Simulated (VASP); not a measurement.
# A vacancy on the Sn site in SnPHO3, part 2 of 17

How easily does a vacancy on the Sn site form in SnPHO3? The host is relaxed first, then a supercell is run with and without the defect. The start is a cell from a database of measured crystal structures.

VASP 6.6.1, plane waves and PAW; the level of theory is named at each step.

So far. Step 2 (The host at zero pressure): The run used up its steps with a largest force of 0.05 eV/Å at its last finished step, so it is continued.

### 3. Going on with the relaxation

Level of this step: PBEsol; plane waves and PAW (Sn, P, O, H) (VASP).

The relaxation goes on from where it stopped.

File INCAR:

```
SYSTEM = SnPHO3
PREC = Normal
ENCUT = 520
EDIFF = 1E-05
NELM = 120
ISMEAR = 0
SIGMA = 0.05
LREAL = Auto
ALGO = Fast
GGA = PS
NBANDS = 40
LORBIT = 11
LWAVE = .FALSE.
LCHARG = .FALSE.
KPAR = 4
LASPH = .TRUE.
IBRION = 1
NSW = 40
ISIF = 3
EDIFFG = -0.03
POTIM = 0.3
```

File POSCAR:

```
SnPHO3
1.0
    3.5213988671     -6.0010714862     -0.0606787291
    3.5213988671      6.0010714862     -0.0606787291
   -2.4652680887      0.0000000000      4.0045753800
Sn P O H
2 2 6 2
Direct
    0.9633431693      0.2334206299      0.5493808090
    0.2334206299      0.9633431693      0.0493808090
    0.3618611616      0.6345815018      0.3931499088
    0.6345815018      0.3618611616      0.8931499088
    0.2018886381      0.5960080364      0.5759169160
    0.5960080364      0.2018886381      0.0759169160
    0.4303877129      0.8594783288      0.3310552444
    0.8594783288      0.4303877129      0.8310552444
    0.2430690849      0.3902106231      0.0764128374
    0.3902106231      0.2430690849      0.5764128374
    0.5976593658      0.7073717472      0.6172142843
    0.7073717472      0.5976593658      0.1172142843
```

File KPOINTS:

```
Automatic mesh
0
Gamma
3 3 4
0 0 0
```

The projector-augmented-wave data sets are Sn, P, O and H (PBE family, release 64).

Command:

```sh
$ mpirun -np 4 vasp_std
```

What it wrote:

```text
[banner, memory and clock lines left out]
running    4 mpi-ranks, on    1 nodes
 distrk:  each k-point on    1 cores,    4 groups
 distr:  one band on    1 cores,    1 groups

 POSCAR found type information on POSCAR SnP O H
 POSCAR found :  4 types and      12 ions
 [... a notice as in an earlier step ...]

 LDA part: xc-table for (Slater+PW92), standard interpolation
 POSCAR, INCAR and KPOINTS ok, starting setup
 FFT: planning ... GRIDC
 FFT: planning ... GRID_SOFT
 FFT: planning ... GRID
 WAVECAR not read
 entering main loop
       N       E                     dE             d eps       ncg     rms          rms(c)
DAV:   1     0.334674900257E+03    0.33467E+03   -0.27461E+04  1120   0.126E+03
DAV:   2    -0.557494094046E+02   -0.39042E+03   -0.37765E+03  1432   0.271E+02
DAV:   3    -0.847037119979E+02   -0.28954E+02   -0.28721E+02  1344   0.800E+01
DAV:   4    -0.851591129021E+02   -0.45540E+00   -0.45432E+00  1504   0.104E+01
DAV:   5    -0.851654351476E+02   -0.63222E-02   -0.63196E-02  1368   0.123E+00    0.281E+01
RMM:   6    -0.765507581044E+02    0.86147E+01   -0.29190E+01  1120   0.230E+01    0.127E+01
RMM:   7    -0.765242169681E+02    0.26541E-01   -0.28672E+00  1128   0.654E+00    0.600E+00
RMM:   8    -0.764210257396E+02    0.10319E+00   -0.43382E-01  1122   0.350E+00    0.811E-01
RMM:   9    -0.764270928632E+02   -0.60671E-02   -0.11507E-01  1217   0.127E+00    0.336E-01
RMM:  10    -0.764299016882E+02   -0.28088E-02   -0.23672E-02  1200   0.594E-01    0.191E-01
RMM:  11    -0.764299574646E+02   -0.55776E-04   -0.35679E-03  1166   0.274E-01    0.646E-02
RMM:  12    -0.764300093445E+02   -0.51880E-04   -0.94126E-04  1151   0.140E-01    0.264E-02
RMM:  13    -0.764300450896E+02   -0.35745E-04   -0.25884E-04  1228   0.666E-02    0.165E-02
RMM:  14    -0.764300441484E+02    0.94119E-06   -0.41987E-05   894   0.281E-02
   1 F= -.76430044E+02 E0= -.76430044E+02  d E =-.764300E+02
 BRION: g(F)=  0.539E-03 g(S)=  0.953E-04
 bond charge predicted
       N       E                     dE             d eps       ncg     rms          rms(c)
DAV:   1    -0.764304254663E+02   -0.38038E-03   -0.43943E-02  1416   0.118E+00    0.129E-01
RMM:   2    -0.764304241385E+02    0.13278E-05   -0.11090E-03  1120   0.179E-01    0.475E-02
RMM:   3    -0.764304174696E+02    0.66689E-05   -0.13142E-04  1121   0.625E-02    0.165E-02
RMM:   4    -0.764304155809E+02    0.18887E-05   -0.19691E-05   741   0.227E-02
   2 F= -.76430416E+02 E0= -.76430416E+02  d E =-.371432E-03
[...]
3 F= -.76430575E+02 E0= -.76430575E+02  d E =-.159446E-03
[...]
4 F= -.76430731E+02 E0= -.76430731E+02  d E =-.156261E-03
 BRION: g(F)=  0.154E-03 g(S)=  0.573E-05 retain N=  2 mean eig= 2.56
 eig:   0.356  4.766
 bond charge predicted
       N       E                     dE             d eps       ncg     rms          rms(c)
DAV:   1    -0.764309793067E+02   -0.24637E-03   -0.77615E-02  1168   0.153E+00    0.655E-02
RMM:   2    -0.764310485783E+02   -0.69272E-04   -0.14459E-03  1120   0.204E-01    0.234E-02
RMM:   3    -0.764310498722E+02   -0.12939E-05   -0.12633E-04  1120   0.645E-02    0.128E-02
RMM:   4    -0.764310478154E+02    0.20568E-05   -0.23946E-05   784   0.253E-02
   5 F= -.76431048E+02 E0= -.76431048E+02  d E =-.316528E-03
 BRION: g(F)=  0.108E-03 g(S)=  0.163E-04 retain N=  3 mean eig= 3.18
 eig:   0.442  2.292  6.816
 reached required accuracy - stopping structural energy minimisation
```

Elapsed: 23 s, on 4 MPI ranks of Intel Xeon 6975P-C (Granite Rapids), shared host; peak memory 0.99 GiB.

From OUTCAR (step 3):

```text
  LATTYP: Found a base centered monoclinic cell.
 ALAT       =     7.0438432377
 B/A-ratio  =     1.7039196597
 C/A-ratio  =     0.6676143253
 COS(beta)  =    -0.5388321984

 Found     14 irreducible k-points:

   ENCUT  =  520.0 eV  38.22 Ry    6.18 a.u.  12.94 12.94  8.74*2*pi/ulx,y,z

   NELECT =      56.0000    total number of electrons

 E-fermi :   2.5020

 k-point     1 :       0.0000    0.0000    0.0000
  band No.  band energies     occupation
    ...
     24      -0.0478      2.00000
     25       0.3078      2.00000
     26       0.3462      2.00000
     27       1.3912      2.00000
     28       2.2239      2.00000
     29       5.6992      0.00000
     30       6.9640      0.00000
     31       7.2099      0.00000
     32       7.4313      0.00000
     33       7.5735      0.00000
    ...

 k-point     2 :       0.3333   -0.0000    0.0000
  band No.  band energies     occupation
    ...
     24       0.1640      2.00000
     25       0.2153      2.00000
     26       0.3434      2.00000
     27       1.2462      2.00000
     28       2.0371      2.00000
     29       6.1749      0.00000
     30       6.8018      0.00000
     31       7.0250      0.00000
     32       7.4911      0.00000
     33       7.8782      0.00000
    ...

  Total        0.0505612      0.0554088      0.0315724      0.0000000      0.0000000      0.0080786
  in kB        0.4837208      0.5300986      0.3020544      0.0000000      0.0000000      0.0772883
  external PRESSURE =       0.4386246 kB  Pullay stress =       0.0000000 kB

  energy-cutoff  :      520.00
  volume of cell :      167.47
      direct lattice vectors                 reciprocal lattice vectors
     3.519867728 -6.001910810 -0.060827273     0.143577053 -0.083306803  0.088319540
     3.519867728  6.001910810 -0.060827273     0.143577053  0.083306803  0.088319540
    -2.464337712  0.000000000  4.006161579     0.004359984  0.000000000  0.252297481

 POSITION                                       TOTAL-FORCE (eV/Angst)
 -----------------------------------------------------------------------------------
      2.86213     -4.38011      2.12792         0.017241      0.000785     -0.001849
      4.09429      4.38011      0.12484         0.017241     -0.000785     -0.001849
      2.53942      1.63677      1.51412        -0.004742      0.000341     -0.006669
      1.30725     -1.63677      3.51720        -0.004742     -0.000341     -0.006669
      1.39108      2.36281      2.26214         0.013496     -0.010053      0.023583
      2.62324     -2.36281      0.25906         0.013496      0.010053      0.023583
      3.72321      2.57586      1.24581        -0.003227     -0.001077     -0.008512
      2.49105     -2.57586      3.24889        -0.003227      0.001077     -0.008512
      2.03818      0.88487      0.26811        -0.016693      0.011919      0.000773
      0.80601     -0.88487      2.27119        -0.016693     -0.011919      0.000773
      3.06990      0.65855      2.39180        -0.006075     -0.008325     -0.007327
      4.30207     -0.65855      0.38872        -0.006075      0.008325     -0.007327
 -----------------------------------------------------------------------------------
    total drift:                                0.020147      0.000000      0.006316

  FREE ENERGIE OF THE ION-ELECTRON SYSTEM (eV)
  ---------------------------------------------------
  free  energy   TOTEN  =       -76.4310478154 eV

  energy  without entropy=      -76.4310478154  energy(sigma->0) =      -76.43104782

 reached required accuracy - stopping structural energy minimisation

 total charge
# of ion       s       p       d       tot
------------------------------------------
    1        1.592   0.985   0.229   2.805
    2        1.592   0.985   0.229   2.805
    3        0.934   1.512   0.000   2.446
    4        0.934   1.512   0.000   2.446
    5        1.567   3.545   0.000   5.112
    6        1.567   3.545   0.000   5.112
    7        1.565   3.570   0.000   5.135
    8        1.565   3.570   0.000   5.135
    9        1.568   3.551   0.000   5.119
   10        1.568   3.551   0.000   5.119
   11        0.587   0.023   0.000   0.610
   12        0.587   0.023   0.000   0.610
--------------------------------------------------
tot         15.628  26.371   0.457  42.456

[... 4 parts as in an earlier step ...]

[... 7 further parts left out ...]
```

CONTCAR:

```
SnPHO3
   1.00000000000000
     3.5198677282729327   -6.0019108098523786   -0.0608272726593913
     3.5198677282729327    6.0019108098523786   -0.0608272726593913
    -2.4643377116997032    0.0000000000000000    4.0061615793295813
  Sn              P               O               H
     2     2     6     2
Direct
     0.9637649981558801    0.2339792007720508    0.5493468367329367
     0.2339792007720508    0.9637649981558801    0.0493468367329366
     0.3619746786173592    0.6346824980262914    0.3930801179758788
     0.6346824980262914    0.3619746786173592    0.8930801179758788
     0.2026789552181853    0.5963559262933040    0.5767967495918748
     0.5963559262933040    0.2026789552181853    0.0767967495918748
     0.4300106024351303    0.8591836731123360    0.3305468653354963
     0.8591836731123360    0.4300106024351303    0.8305468653354967
     0.2425996490583850    0.3900313303628818    0.0765305582075877
     0.3900313303628818    0.2425996490583850    0.5765305582075878
     0.5971475115112019    0.7068709762370025    0.6168288720562151
     0.7068709762370025    0.5971475115112019    0.1168288720562148
```

The gap is read on the k-mesh alone, so it is an upper bound where the band edges lie off the mesh. The PAW data sets were made with PBE, which is usual practice but a small mismatch for other functionals. The data set Sn keeps the semicore shell frozen, which is cheaper and a little less accurate. The run keeps the 2 symmetry operations of its start, so it cannot find a distortion of lower symmetry.

Little changed from the start: no atom moved by 0.005 Å and no cell edge by 0.1 %.

A gap read on the k-mesh alone can miss the band edges.

Numbers from this step:

| Quantity | Value |
| --- | --- |
| electronic cycles | 28 |
| electrons | 56 |
| free energy (TOTEN) | -76.4310 eV |
| Fermi energy | 2.502 eV |
| labelled metallic, from the levels on this mesh | no |
| gap on the k-mesh | 3.378 eV |
| least direct gap on the k-mesh | 3.475 eV |

The run ended after 5 ionic steps, 0.001 eV below its first step, once forces and stress met EDIFFG = -0.03.

(Continued in part 3 of 17.)

[Lines on the potential files, build, host, timing and source positions are cut from VASP's logs without a mark.]

[Logs are printed without paths, hosts, clocks, repeated set-up lines and the standing remarks that a program may print on its own settings, such as how far it seeks lower states.]

[Hosts, paths, dates, database ids (printed as entryN), source tags and the programs' standing remarks are cut or masked in the printed files.]

[In band tables of VASP the shares of atoms and orbitals are scaled to a sum of 1 inside the atoms' spheres.]

[Runs that stopped without an error message from VASP are left out.]
